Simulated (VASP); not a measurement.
# CdTe: optical spectrum of independent particles

CdTe, F-43m (no. 216), 2 atoms in the cell. PBE, independent-particle dielectric function; PAW potentials Te_GW, Cd_GW (PBE set).

## Input

INCAR.step1:
```
SYSTEM = CdTe
  EDIFF = 1E-7
  ENCUT = 270
  GGA = PE
  ISMEAR = 0
  KPAR = 4
  LASPH = .True.
  LCHARG = .True.
  LWAVE = .False.
  PREC = Accurate
  SIGMA = 0.02
```

INCAR.step2:
```
SYSTEM = CdTe
  ALGO = Normal
  CSHIFT = 0.1
  EDIFF = 1E-6
  ENCUT = 270
  GGA = PE
  ICHARG = 11
  ISMEAR = 0
  KPAR = 4
  LASPH = .True.
  LCHARG = .False.
  LOPTICS = .True.
  LWAVE = .False.
  NBANDS = 49
  NEDOS = 4000
  PREC = Accurate
  SIGMA = 0.05
```

KPOINTS.step1:
```
k-points
0
Gamma
  7 7 7
```

KPOINTS.step2:
```
Automatic mesh
0
Gamma
  30 30 30
  0 0 0
```

POSCAR:
```
CdTe
1.0
    0.0000000000      3.2050000000      3.2050000000
    3.2050000000      0.0000000000      3.2050000000
    3.2050000000      3.2050000000      0.0000000000
Te Cd
1 1
Direct
    0.7500000000      0.7500000000      0.7500000000
    0.0000000000      0.0000000000      0.0000000000
```

Commands (each step's output is kept before the next begins):
```
cat potpaw_PBE.64/Te_GW/POTCAR potpaw_PBE.64/Cd_GW/POTCAR > POTCAR
cp INCAR.step1 INCAR
cp KPOINTS.step1 KPOINTS
mpirun -np 4 vasp_std > vasp.out
cp INCAR.step2 INCAR
cp KPOINTS.step2 KPOINTS
mpirun -np 4 vasp_std > vasp.out
```

## Result

- ε at zero frequency, electronic: 8.93
- Mean energy of the absorption, weighted by Im ε (eV): 5.11
- Direct gap on the mesh (eV): 0.86

Dielectric function, mean of the diagonal:

| Energy (eV) | Real part | Imaginary part |
|---|---|---|
| 0.5 | 9.17 | 0.11 |
| 1.0 | 9.95 | 0.91 |
| 1.5 | 10.12 | 1.64 |
| 2.0 | 10.78 | 2.61 |
| 2.5 | 12.31 | 5.28 |
| 3.0 | 8.45 | 8.32 |
| 3.5 | 7.08 | 7.36 |
| 4.0 | 8.82 | 7.93 |
| 4.5 | 5.34 | 17.19 |
| 5.0 | -1.84 | 9.65 |
| 5.5 | 0.00 | 7.47 |
| 6.0 | -2.37 | 8.42 |
| 6.5 | -3.15 | 5.62 |
| 7.0 | -2.80 | 4.22 |
| 7.5 | -2.74 | 3.03 |
| 8.0 | -1.93 | 2.16 |
| 8.5 | -1.65 | 1.73 |
| 9.0 | -1.21 | 1.53 |
| 9.5 | -1.02 | 1.28 |
| 10.0 | -0.74 | 1.05 |
| 10.5 | -0.48 | 0.99 |
| 11.0 | -0.32 | 0.96 |
| 11.5 | -0.35 | 0.88 |
| 12.0 | -0.17 | 0.67 |

The mean energy covers the spectrum up to 12 eV.

Limits: Spin-orbit coupling is left out, which can matter with atoms this heavy; the pull between electron and hole is left out; the onset follows the functional's gap, which semilocal functionals usually make too small.

VASP 6.6.1 took 49 s on 4 cores (Intel Xeon 6975P-C (Granite Rapids)), a shared host.
